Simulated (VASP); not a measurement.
# Cs2H4Pt (P4_2/mnm) in VASP: single point with r2SCAN

Aim: the single point of Cs2H4Pt with r2SCAN.

Program: VASP 6.6.1. These are calculated values, not measurements. Logs are shortened: lines on timing, memory, paths and dates and some standing lists are left out, and cuts for length are marked.

## 1. The crystal as given

Symmetry: P4_2/mnm, No. 136, tetragonal system. The conventional cell has a = 6.188 Å, b = 6.188 Å, c = 8.816 Å, α = 90.00°, β = 90.00°, γ = 90.00°. Cs (site symmetry -4) has 8 H at 3.14 to 3.15 Å as nearest neighbours. H (site symmetry 2mm) has 1 Pt at 1.65 Å as nearest neighbours. Around H (site symmetry m2m) lie 1 Pt at 1.65 Å. Pt (site symmetry mmm) has 4 H at 1.65 Å as nearest neighbours.

The cell comes from a database or a generator and needn't be the stable form of this composition.

## 2. Single point, r2SCAN

POSCAR

```
Cs2H4Pt
1.0
    6.1875463269      0.0000000000      0.0000000000
    0.0000000000      6.1875463269      0.0000000000
    0.0000000000      0.0000000000      8.8161509149
Cs H Pt
4 8 2
Direct
    0.0000000000      0.5000000000      0.2500000000
    0.5000000000      0.0000000000      0.7500000000
    0.0000000000      0.5000000000      0.7500000000
    0.5000000000      0.0000000000      0.2500000000
    0.5000000000      0.5000000000      0.3130221874
    0.0000000000      0.0000000000      0.8130221874
    0.5000000000      0.5000000000      0.6869778126
    0.0000000000      0.0000000000      0.1869778126
    0.3114897742      0.6885102258      0.5000000000
    0.6885102258      0.3114897742      0.5000000000
    0.1885102258      0.1885102258      0.0000000000
    0.8114897742      0.8114897742      0.0000000000
    0.5000000000      0.5000000000      0.5000000000
    0.0000000000      0.0000000000      0.0000000000
```

INCAR.step1

```
ALGO = Normal
EDIFF = 1E-4
ENCUT = 520
GGA = PE
ISMEAR = 0
LASPH = True
LCHARG = False
LREAL = False
LWAVE = True
NBANDS = 45
NELM = 100
PREC = Accurate
SIGMA = 0.02
```

INCAR.step2

```
ALGO = Normal
EDIFF = 1E-6
ENCUT = 520
ISIF = 2
ISMEAR = 0
ISTART = 1
LASPH = True
LCHARG = False
LMIXTAU = True
LREAL = False
LWAVE = False
METAGGA = R2SCAN
NBANDS = 45
NELM = 100
PREC = Accurate
SIGMA = 0.02
```

KPOINTS

```
k-points
0
Gamma
  4 4 4
```

Potentials or basis: VASP PAW PBE potentials, release 64 (Cs_sv, H, Pt).

Started as:

```
$ cat potpaw_PBE.64/Cs_sv/POTCAR potpaw_PBE.64/H/POTCAR potpaw_PBE.64/Pt/POTCAR > POTCAR
$ cp INCAR.step1 INCAR
$ mpirun -np 1 vasp_std > vasp.out
$ cp INCAR.step2 INCAR
$ mpirun -np 1 vasp_std > vasp.out
```

OUTCAR:

```text
EDIFF = 1E-6
   ENCUT = 520
   ISIF = 2
   ISMEAR = 0
   ISTART = 1
   LASPH = True
   LREAL = False
   METAGGA = R2SCAN
   NELM = 100
   PREC = Accurate

 ion  position               nearest neighbor table
   1  0.000  0.500  0.250-
   2  0.500  0.000  0.750-
   3  0.000  0.500  0.750-
   4  0.500  0.000  0.250-
   5  0.500  0.500  0.313-  13 1.65
   6  0.000  0.000  0.813-  14 1.65
   7  0.500  0.500  0.687-  13 1.65
   8  0.000  0.000  0.187-  14 1.65
   9  0.311  0.689  0.500-  13 1.65
  10  0.689  0.311  0.500-  13 1.65
  11  0.189  0.189  0.000-  14 1.65
  12  0.811  0.811  0.000-  14 1.65
  13  0.500  0.500  0.500-   5 1.65   7 1.65   9 1.65  10 1.65
  14  0.000  0.000  0.000-   6 1.65   8 1.65  11 1.65  12 1.65

  LATTYP: Found a simple tetragonal cell.
 ALAT       =     6.1875463269
 C/A-ratio  =     1.4248218032

  Lattice vectors:

 A1 = (   6.1875463269,   0.0000000000,   0.0000000000)
 A2 = (   0.0000000000,   6.1875463269,   0.0000000000)
 A3 = (   0.0000000000,   0.0000000000,   8.8161509149)

Analysis of symmetry for initial positions (statically):
=====================================================================
 Subroutine PRICEL returns:
 Original cell was already a primitive cell.

 Routine SETGRP: Setting up the symmetry group for a
 simple tetragonal supercell.

 Subroutine GETGRP returns: Found 16 space group operations
 (whereof  8 operations were pure point group operations)
 out of a pool of 16 trial point group operations.

The static configuration has the point symmetry D_2h.
 The point group associated with its full space group is D_4h.

Analysis of symmetry for dynamics (positions and initial velocities):
=====================================================================
 Subroutine PRICEL returns:
 Original cell was already a primitive cell.

 Routine SETGRP: Setting up the symmetry group for a
 simple tetragonal supercell.

 Subroutine GETGRP returns: Found 16 space group operations
 (whereof  8 operations were pure point group operations)
 out of a pool of 16 trial point group operations.

The dynamic configuration has the point symmetry D_2h.
[... 126 lines left out ...]
   TEBEG  =    0.0;   TEEND  =   0.0 temperature during run
   PSTRESS=    0.0 pullay stress
   NELECT =      64.0000    total number of electrons
   NUPDOWN=      -1.0000    fix difference up-down
   EMIN   =  10.00;   EMAX   =-10.00  energy-range for DOS
   EFERMI =   0.00;   METHOD = LEGACY
   ISMEAR =     0;   SIGMA  =   0.02  broadening in eV -4-tet -1-fermi 0-gaus
   EFERMI_NEDOS =   21; number of points for ismear=-14 and -15
   IALGO  =     38    algorithm
   IMIX   =      4    mixing-type and parameters
     AMIX     =   0.40;   BMIX     =  1.00
     AMIX_MAG =   1.60;   BMIX_MAG =  1.00
  volume/ion in A,a.u.               =      24.11       162.70
  Fermi-wavevector in a.u.,A,eV,Ry     =   0.940509  1.777304 12.035125  0.884557
  Thomas-Fermi vector in A             =   2.067928
   LORBIT       =      0    0 simple, 1 ext, 2 COOP (PROOUT), +10 PAW based schemes
   METAGGA = R2SCAN    functional components
   LHFCALC =     F    Hartree Fock is set to
   AEXX    =    0.0000 exact exchange contribution
   IVDW    =     0    specifies the selected vdW correction
   LEPSILON=     F    determine dielectric tensor
   LRPA    =     F    only Hartree local field effects (RPA)
 non-spin polarized calculation
 Gauss-broadening in eV      SIGMA  =   0.02
  energy-cutoff  :      520.00
  volume of cell :      337.53
 maximum number of plane-waves:      9149
 NGX is ok and might be reduce to    48
   NGX = 23   NGY = 23   NGZ = 33

 number of electron      64.0000003 magnetization

 Free energy of the ion-electron system (eV)
  ---------------------------------------------------
  ext. energy  EPLUGINS =         0.00000000
  ---------------------------------------------------
  free energy    TOTEN  =      -237.49129022 eV

  energy without entropy =     -237.49129022  energy(sigma->0) =     -237.49129022

 E-fermi :  -0.4402     XC(G=0):  -7.7997

 val. band max:       -0.5714481804   @ k =   0.0000   0.0000   0.0000
 cond. band min:       3.0190469013   @ k =   0.2500   0.2500   0.0000
 fundamental gap:      3.5904950817
 Fermi energy:        -0.4402113635

 k-point     1 :       0.0000    0.0000    0.0000
  band No.  band energies     occupation
      1     -21.6643      2.00000
      2     -21.6259      2.00000
      3     -21.5848      2.00000
      4     -21.5509      2.00000
      5      -8.6641      2.00000
      6      -8.3913      2.00000
[... 835 lines left out ...]
     43       6.3877      0.00000
     44       6.3877      0.00000
 [bands above 44 left out]

------------------------ aborting loop because EDIFF is reached ----------------------------------------

  FORCE on cell =-STRESS in cart. coord.  units (eV):
  Direction    XX          YY          ZZ          XY          YZ          ZX
  --------------------------------------------------------------------------------------
  -------------------------------------------------------------------------------------
  Total        0.1207638      0.1207638      0.1240030      0.0000000      0.0000000      0.0000000
  in kB        0.5732331      0.5732331      0.5886091      0.0000000      0.0000000      0.0000000
  external PRESSURE =       0.5783584 kB  Pullay stress =       0.0000000 kB

 VOLUME and BASIS-vectors are now :
 -----------------------------------------------------------------------------
  energy-cutoff  :      520.00
  volume of cell :      337.53
      direct lattice vectors                 reciprocal lattice vectors
     6.187546327  0.000000000  0.000000000     0.161614952  0.000000000  0.000000000
     0.000000000  6.187546327  0.000000000     0.000000000  0.161614952  0.000000000
     0.000000000  0.000000000  8.816150915     0.000000000  0.000000000  0.113428185

 POSITION                                       TOTAL-FORCE (eV/Angst)
 -----------------------------------------------------------------------------------
      0.00000      3.09377      2.20404         0.000000     -0.000000      0.000000
      3.09377      0.00000      6.61211         0.000000      0.000000     -0.000000
      0.00000      3.09377      6.61211         0.000000      0.000000      0.000000
      3.09377      0.00000      2.20404         0.000000     -0.000000      0.000000
      3.09377      3.09377      2.75965         0.000000      0.000000     -0.040599
      0.00000      0.00000      7.16773         0.000000      0.000000     -0.040599
      3.09377      3.09377      6.05650         0.000000      0.000000      0.040599
      0.00000      0.00000      1.64842         0.000000      0.000000      0.040599
      1.92736      4.26019      4.40808        -0.025672      0.025672      0.000000
      4.26019      1.92736      4.40808         0.025672     -0.025672      0.000000
      1.16642      1.16642      0.00000         0.025672      0.025672      0.000000
      5.02113      5.02113      0.00000        -0.025672     -0.025672      0.000000
      3.09377      3.09377      4.40808         0.000000      0.000000      0.000000
      0.00000      0.00000      0.00000         0.000000      0.000000      0.000000
 -----------------------------------------------------------------------------------
    total drift:                                0.000000     -0.000000     -0.000000

  FREE ENERGIE OF THE ION-ELECTRON SYSTEM (eV)
  ---------------------------------------------------
  free  energy   TOTEN  =      -237.4912902224 eV

  energy  without entropy=     -237.4912902224  energy(sigma->0) =     -237.49129022
```

OSZICAR.step1:

```text
N       E                     dE             d eps       ncg     rms          rms(c)
DAV:   1     0.393177055731E+03    0.39318E+03   -0.25373E+04  1620   0.117E+03
DAV:   2    -0.153037389650E+02   -0.40848E+03   -0.38546E+03  2120   0.216E+02
DAV:   3    -0.524511530180E+02   -0.37147E+02   -0.36935E+02  1976   0.707E+01
DAV:   4    -0.530568449299E+02   -0.60569E+00   -0.60498E+00  1960   0.101E+01
DAV:   5    -0.530655111232E+02   -0.86662E-02   -0.86638E-02  1940   0.120E+00    0.167E+01
DAV:   6    -0.495795037157E+02    0.34860E+01   -0.36079E+00  1871   0.724E+00    0.615E+00
DAV:   7    -0.483317281384E+02    0.12478E+01   -0.26272E+00  1832   0.498E+00    0.166E+00
DAV:   8    -0.483037296847E+02    0.27998E-01   -0.53086E-01  1918   0.226E+00    0.982E-01
DAV:   9    -0.483312128945E+02   -0.27483E-01   -0.42910E-02  1735   0.732E-01    0.221E-01
DAV:  10    -0.483414427217E+02   -0.10230E-01   -0.70774E-03  1794   0.287E-01    0.130E-01
DAV:  11    -0.483462134863E+02   -0.47708E-02   -0.42566E-03  1710   0.218E-01    0.377E-02
DAV:  12    -0.483463520071E+02   -0.13852E-03   -0.13638E-04  1547   0.513E-02    0.177E-02
DAV:  13    -0.483464738411E+02   -0.12183E-03   -0.15439E-04  1347   0.462E-02    0.510E-03
DAV:  14    -0.483464764408E+02   -0.25997E-05   -0.96312E-06  1308   0.126E-02
   1 F= -.48346476E+02 E0= -.48346476E+02  d E =-.146698E-26
```

Wall time 7.6 min (1 thread of Intel Xeon 6975P-C (Granite Rapids), shared host); peak memory 0.57 GiB.

Results:

```yaml
Free_energy: -237.4913 eV
Pressure: 0.1 GPa
Largest_force: 0.041 eV/Å
Band_gap_on_the_k_mesh: 3.59 eV, indirect (least direct gap 3.61 eV)
```

Forces in eV/Å, atoms in the order of the input:
```
Cs   0.000  0.000  0.000
Cs   0.000  0.000  0.000
Cs   0.000  0.000  0.000
Cs   0.000  0.000  0.000
H    0.000  0.000 -0.041
H    0.000  0.000 -0.041
H    0.000  0.000  0.041
H    0.000  0.000  0.041
H   -0.026  0.026  0.000
H    0.026 -0.026  0.000
H    0.026  0.026  0.000
H   -0.026 -0.026  0.000
Pt   0.000  0.000  0.000
Pt   0.000  0.000  0.000
```

Caveat: the PAW data sets were made with another functional, which shifts forces and pressure a little; spin-orbit coupling is left out, which moves the levels of the heavy elements. A k mesh can miss the band edges.
